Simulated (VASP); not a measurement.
# CaZn (Fm-3m) in VASP: single point with PBEsol

Aim: the single point of CaZn with PBEsol.

All numbers are computed with VASP 6.6.1; they aren't measurements. Logs are shortened: lines on timing, memory, paths and dates and some standing lists are left out, and cuts for length are marked.

### Step 1. The cell of the first run

Symmetry: Fm-3m, No. 225, cubic system. The conventional cell has a = 6.177 Å, b = 6.177 Å, c = 6.177 Å, α = 90.00°, β = 90.00°, γ = 90.00°. Ca (site symmetry m-3m) has 6 Zn at 3.09 Å within 4.1 Å. Within 4.1 Å of Zn (site symmetry m-3m) lie 6 Ca at 3.09 Å.

### Step 2. Single point, PBEsol

INCAR reads:

```
SYSTEM = CaZn
PREC     = Accurate       ! precision mode
ENCUT    = 520            ! plane-wave cutoff, eV
EDIFF    = 1E-7           ! SCF threshold, eV
ISMEAR   = 0              ! smearing method
SIGMA    = 0.15           ! smearing width, eV
LREAL    = .False.        ! projectors in reciprocal space
LASPH    = .True.         ! aspherical terms in the spheres
NELM     = 80             ! most SCF steps
ALGO     = Normal         ! electronic algorithm
ISIF     = 2              ! what is computed and relaxed
LWAVE    = .False.        ! write WAVECAR
LCHARG   = .False.        ! write CHGCAR
GGA      = PS             ! functional
NBANDS   = 18             ! bands
```

KPOINTS reads:

```
regular mesh
0
Gamma
  14 14 14
  0 0 0
```

POSCAR reads:

```
CaZn
1.0
    0.0000000000      3.0887150000      3.0887150000
    3.0887150000      0.0000000000      3.0887150000
    3.0887150000      3.0887150000      0.0000000000
Ca Zn
1 1
Direct
    0.0000000000      0.0000000000      0.0000000000
    0.5000000000      0.5000000000      0.5000000000
```

Potentials or basis: VASP PAW PBE potentials, release 64 (Ca_sv, Zn).

The run is started by

```bash
cat potpaw_PBE.64/Ca_sv/POTCAR potpaw_PBE.64/Zn/POTCAR > POTCAR
mpirun -np 1 vasp_std > vasp.out
```

OUTCAR:

```text
SYSTEM = CaZn
   PREC = Accurate
   ENCUT = 520
   EDIFF = 1E-7
   ISMEAR = 0
   LREAL = .False.
   LASPH = .True.
   NELM = 80
   ISIF = 2
   GGA = PS

 ion  position               nearest neighbor table
   1  0.000  0.000  0.000-   2 3.09   2 3.09   2 3.09   2 3.09   2 3.09   2 3.09
   2  0.500  0.500  0.500-   1 3.09   1 3.09   1 3.09   1 3.09   1 3.09   1 3.09

  LATTYP: Found a face centered cubic cell.
 ALAT       =     6.1774300000

  Lattice vectors:

 A1 = (   0.0000000000,   3.0887150000,   3.0887150000)
 A2 = (   3.0887150000,   0.0000000000,   3.0887150000)
 A3 = (   3.0887150000,   3.0887150000,   0.0000000000)

Analysis of symmetry for initial positions (statically):
=====================================================================
 Subroutine PRICEL returns:
 Original cell was already a primitive cell.

 Routine SETGRP: Setting up the symmetry group for a
 face centered cubic supercell.

 Subroutine GETGRP returns: Found 48 space group operations
 (whereof 48 operations were pure point group operations)
 out of a pool of 48 trial point group operations.

The static configuration has the point symmetry O_h .

Analysis of symmetry for dynamics (positions and initial velocities):
=====================================================================
 Subroutine PRICEL returns:
 Original cell was already a primitive cell.

 Routine SETGRP: Setting up the symmetry group for a
 face centered cubic supercell.

 Subroutine GETGRP returns: Found 48 space group operations
 (whereof 48 operations were pure point group operations)
 out of a pool of 48 trial point group operations.

The dynamic configuration has the point symmetry O_h .

 Subroutine INISYM returns: Found 48 space group operations
 (whereof 48 operations are pure point group operations),
 and found     1 'primitive' translations

----------------------------------------------------------------------------------------

                                     Primitive cell

  volume of cell :      58.9337

  direct lattice vectors                    reciprocal lattice vectors
     0.000000000  3.088715000  3.088715000    -0.161879617  0.161879617  0.161879617
     3.088715000  0.000000000  3.088715000     0.161879617 -0.161879617  0.161879617
     3.088715000  3.088715000  0.000000000     0.161879617  0.161879617 -0.161879617

  length of vectors
     4.368102643  4.368102643  4.368102643     0.280383721  0.280383721  0.280383721

  position of ions in fractional coordinates (direct lattice)
     0.000000000  0.000000000  0.000000000
     0.500000000  0.500000000  0.500000000

  ion indices of the primitive-cell ions
   primitive index   ion index
                 1           1
                 2           2

----------------------------------------------------------------------------------------

 KPOINTS: regular mesh

Automatic generation of k-mesh.
 Grid dimensions read from file:
 generate k-points for:   14   14   14

 Generating k-lattice:

  Cartesian coordinates                     Fractional coordinates (reciprocal lattice)
    -0.011562830  0.011562830  0.011562830     0.071428571  0.000000000  0.000000000
     0.011562830 -0.011562830  0.011562830     0.000000000  0.071428571  0.000000000
     0.011562830  0.011562830 -0.011562830     0.000000000  0.000000000  0.071428571

  Length of vectors
     0.020027409  0.020027409  0.020027409

  Shift w.r.t. Gamma in fractional coordinates (k-lattice)
     0.000000000  0.000000000  0.000000000

 Subroutine IBZKPT returns following result:
 ===========================================

 Found    104 irreducible k-points:

 Following reciprocal coordinates:
            Coordinates               Weight
  0.000000  0.000000  0.000000      1.000000
  0.071429  0.000000  0.000000      8.000000
  0.142857  0.000000  0.000000      8.000000
  0.214286  0.000000  0.000000      8.000000
  0.285714  0.000000  0.000000      8.000000
  0.357143  0.000000  0.000000      8.000000
[... 16 lines left out ...]
  0.214286  0.142857  0.000000     24.000000
  0.285714  0.142857  0.000000     24.000000
 [... further k-points ...]
   k-points           NKPTS =    104   k-points in BZ     NKDIM =    104   number of bands    NBANDS=     18
   number of dos      NEDOS =    301   number of ions     NIONS =      2
   total plane-waves  NPLWV =  32768
   dimension x,y,z NGX =    32 NGY =   32 NGZ =   32
   dimension x,y,z NGXF=    64 NGYF=   64 NGZF=   64
   ions per type =               1   1
   NGX,Y,Z   is equivalent  to a cutoff of  12.18, 12.18, 12.18 a.u.
   NGXF,Y,Z  is equivalent  to a cutoff of  24.36, 24.36, 24.36 a.u.
 SYSTEM =  CaZn
   PREC   = accura    normal or accurate (medium, high low for compatibility)
   ISTART =      0    job   : 0-new  1-cont  2-samecut
   ICHARG =      2    charge: 1-file 2-atom 10-const
   ISPIN  =      1    spin polarized calculation?
   LNONCOLLINEAR =      F non collinear calculations
   LSORBIT =      F    spin-orbit coupling
   LASPH  =      T    aspherical Exc in radial PAW
   ENCUT  =  520.0 eV  38.22 Ry    6.18 a.u.   8.12  8.12  8.12*2*pi/ulx,y,z
   NELM   =     80;   NELMIN=  2; NELMDL= -5     # of ELM steps
   EDIFF  = 0.1E-06   stopping-criterion for ELM
   LREAL  =      F    real-space projection
   EDIFFG = 0.1E-05   stopping-criterion for IOM
   NSW    =      0    number of steps for IOM
   IBRION =     -1    ionic relax: 0-MD 1-quasi-New 2-CG
   NFREE  =      0    steps in history (QN), initial steepest desc. (CG)
   ISIF   =      2    stress and relaxation
   ISYM   =      2    0-nonsym 1-usesym 2-fastsym
   POTIM  = 0.5000    time-step for ionic-motion
   TEBEG  =    0.0;   TEEND  =   0.0 temperature during run
   PSTRESS=    0.0 pullay stress
   NELECT =      22.0000    total number of electrons
   NUPDOWN=      -1.0000    fix difference up-down
   EMIN   =  10.00;   EMAX   =-10.00  energy-range for DOS
   EFERMI =   0.00;   METHOD = LEGACY
   ISMEAR =     0;   SIGMA  =   0.15  broadening in eV -4-tet -1-fermi 0-gaus
   EFERMI_NEDOS =   21; number of points for ismear=-14 and -15
   IALGO  =     38    algorithm
   IMIX   =      4    mixing-type and parameters
     AMIX     =   0.40;   BMIX     =  1.00
     AMIX_MAG =   1.60;   BMIX_MAG =  1.00
  volume/ion in A,a.u.               =      29.47       198.85
  Fermi-wavevector in a.u.,A,eV,Ry     =   1.178767  2.227546 18.905174  1.389491
  Thomas-Fermi vector in A             =   2.315090
   LORBIT       =      0    0 simple, 1 ext, 2 COOP (PROOUT), +10 PAW based schemes
   GGA     = PS    functional components
   LHFCALC =     F    Hartree Fock is set to
   AEXX    =    0.0000 exact exchange contribution
   IVDW    =     0    specifies the selected vdW correction
   LEPSILON=     F    determine dielectric tensor
   LRPA    =     F    only Hartree local field effects (RPA)
 non-spin polarized calculation
 Gauss-broadening in eV      SIGMA  =   0.15
  energy-cutoff  :      520.00
  volume of cell :       58.93
 maximum number of plane-waves:      1602
   NGX = 17   NGY = 17   NGZ = 17

 number of electron      22.0000002 magnetization

 Free energy of the ion-electron system (eV)
  ---------------------------------------------------
  ext. energy  EPLUGINS =         0.00000000
  ---------------------------------------------------
  free energy    TOTEN  =        -3.69940662 eV

  energy without entropy =       -3.68421549  energy(sigma->0) =       -3.69181105

 E-fermi :   1.6207     XC(G=0):  -8.8018

 val. band max:        1.6117606024   @ k =   0.3571   0.2857   0.0714
 cond. band min:       1.6228765975   @ k =  -0.3571   0.2857   0.0714
 fundamental gap:      0.0111159951
 Fermi energy:         1.6207329518

 k-point     1 :       0.0000    0.0000    0.0000
  band No.  band energies     occupation
      1     -39.7043      2.00000
      2     -20.7665      2.00000
      3     -20.7665      2.00000
      4     -20.7665      2.00000
      5      -5.5749      2.00000
      6      -5.5749      2.00000
[... 10 lines left out ...]
     17       6.1598      0.00000
     18       6.1598      0.00000

 k-point     2 :       0.0714    0.0000    0.0000
  band No.  band energies     occupation
      1     -39.7041      2.00000
      2     -20.7691      2.00000
      3     -20.7669      2.00000
      4     -20.7669      2.00000
      5      -5.5730      2.00000
      6      -5.5730      2.00000
[... 10 lines left out ...]
     17       6.4500      0.00000
     18       6.4500      0.00000

 k-point     3 :       0.1429    0.0000    0.0000
  band No.  band energies     occupation
      1     -39.7037      2.00000
      2     -20.7764      2.00000
      3     -20.7680      2.00000
      4     -20.7680      2.00000
      5      -5.5679      2.00000
      6      -5.5679      2.00000
[... 10 lines left out ...]
     17       7.0325      0.00000
     18       7.0325      0.00000

 k-point     4 :       0.2143    0.0000    0.0000
  band No.  band energies     occupation
      1     -39.7030      2.00000
      2     -20.7869      2.00000
      3     -20.7696      2.00000
      4     -20.7696      2.00000
      5      -5.5609      2.00000
      6      -5.5609      2.00000
[... 10 lines left out ...]
     17       7.6653      0.00000
     18       7.6653      0.00000

 k-point     5 :       0.2857    0.0000    0.0000
  band No.  band energies     occupation
      1     -39.7023      2.00000
      2     -20.7984      2.00000
      3     -20.7714      2.00000
      4     -20.7714      2.00000
      5      -5.5537      2.00000
      6      -5.5537      2.00000
[... 10 lines left out ...]
     17       8.2404      0.00000
     18       8.2519      0.00000

 k-point     6 :       0.3571    0.0000    0.0000
  band No.  band energies     occupation
      1     -39.7017      2.00000
      2     -20.8088      2.00000
      3     -20.7729      2.00000
      4     -20.7729      2.00000
      5      -5.5477      2.00000
      6      -5.5477      2.00000
[... 307 lines left out ...]
 k-point    21 :      -0.0714    0.0714    0.0000
  band No.  band energies     occupation
      1     -39.7039      2.00000
      2     -20.7727      2.00000
      3     -20.7684      2.00000
      4     -20.7672      2.00000
      5      -5.5715      2.00000
      6      -5.5688      2.00000
[... 10 lines left out ...]
     17       6.3318      0.00000
     18       7.0053      0.00000

 k-point    22 :       0.1429    0.1429    0.0000
  band No.  band energies     occupation
      1     -39.7035      2.00000
      2     -20.7763      2.00000
      3     -20.7700      2.00000
      4     -20.7700      2.00000
      5      -5.5700      2.00000
      6      -5.5647      2.00000
[... 10 lines left out ...]
     17       6.4464      0.00000
     18       6.6482      0.00000

 k-point    23 :       0.2143    0.1429    0.0000
  band No.  band energies     occupation
      1     -39.7030      2.00000
      2     -20.7831      2.00000
      3     -20.7719      2.00000
      4     -20.7715      2.00000
      5      -5.5663      2.00000
      6      -5.5610      2.00000
[... 10 lines left out ...]
     17       6.6481      0.00000
     18       7.2300      0.00000

 k-point    24 :       0.2857    0.1429    0.0000
  band No.  band energies     occupation
      1     -39.7024      2.00000
      2     -20.7923      2.00000
      3     -20.7737      2.00000
      4     -20.7733      2.00000
      5      -5.5605      2.00000
      6      -5.5566      2.00000
[... 10 lines left out ...]
     17       6.9420      0.00000
     18       7.7912      0.00000

 [... further k-points ...]
[... 5 lines left out ...]
  --------------------------------------------------------------------------------------
  -------------------------------------------------------------------------------------
  Total       -0.5865780     -0.5865780     -0.5865780      0.0000000      0.0000000      0.0000000
  in kB      -15.9467742    -15.9467742    -15.9467742      0.0000000      0.0000000      0.0000000
  external PRESSURE =     -15.9467742 kB  Pullay stress =       0.0000000 kB

 VOLUME and BASIS-vectors are now :
 -----------------------------------------------------------------------------
  energy-cutoff  :      520.00
  volume of cell :       58.93
      direct lattice vectors                 reciprocal lattice vectors
     0.000000000  3.088715000  3.088715000    -0.161879617  0.161879617  0.161879617
     3.088715000  0.000000000  3.088715000     0.161879617 -0.161879617  0.161879617
     3.088715000  3.088715000  0.000000000     0.161879617  0.161879617 -0.161879617

 POSITION                                       TOTAL-FORCE (eV/Angst)
 -----------------------------------------------------------------------------------
      0.00000      0.00000      0.00000         0.000000      0.000000      0.000000
      3.08872      3.08872      3.08872        -0.000000     -0.000000     -0.000000
 -----------------------------------------------------------------------------------
    total drift:                                0.000000     -0.000000      0.000000

  FREE ENERGIE OF THE ION-ELECTRON SYSTEM (eV)
  ---------------------------------------------------
  free  energy   TOTEN  =        -3.6994066200 eV

  energy  without entropy=       -3.6842154858  energy(sigma->0) =       -3.69181105
```

It took 1.7 min on 1 thread of AMD EPYC 7R43 (Zen 3), shared host; peak memory 0.23 GiB.

Results:

* Free energy: -3.6994 eV
* Pressure: -1.6 GPa
* Band gap on the k mesh: zero (bands 11 and 12 overlap by 3.12 eV)

Levels at points of the mesh, in eV from the Fermi level:
| k point | band 9 | band 10 | band 11 | band 12 | band 13 | band 14 |
| --- | --- | --- | --- | --- | --- | --- |
| (0.00, 0.00, 0.00) | -7.15 | -5.95 | 2.51 | 2.51 | 2.51 | 3.23 |
| (0.50, 0.00, 0.00) | -7.11 | -3.68 | -2.08 | 1.09 | 1.09 | 3.81 |
| (0.50, 0.50, 0.00) | -7.09 | -3.64 | -0.99 | 1.11 | 2.04 | 2.04 |

Caveat: the PAW data sets were made with another functional, which shifts forces and pressure a little.
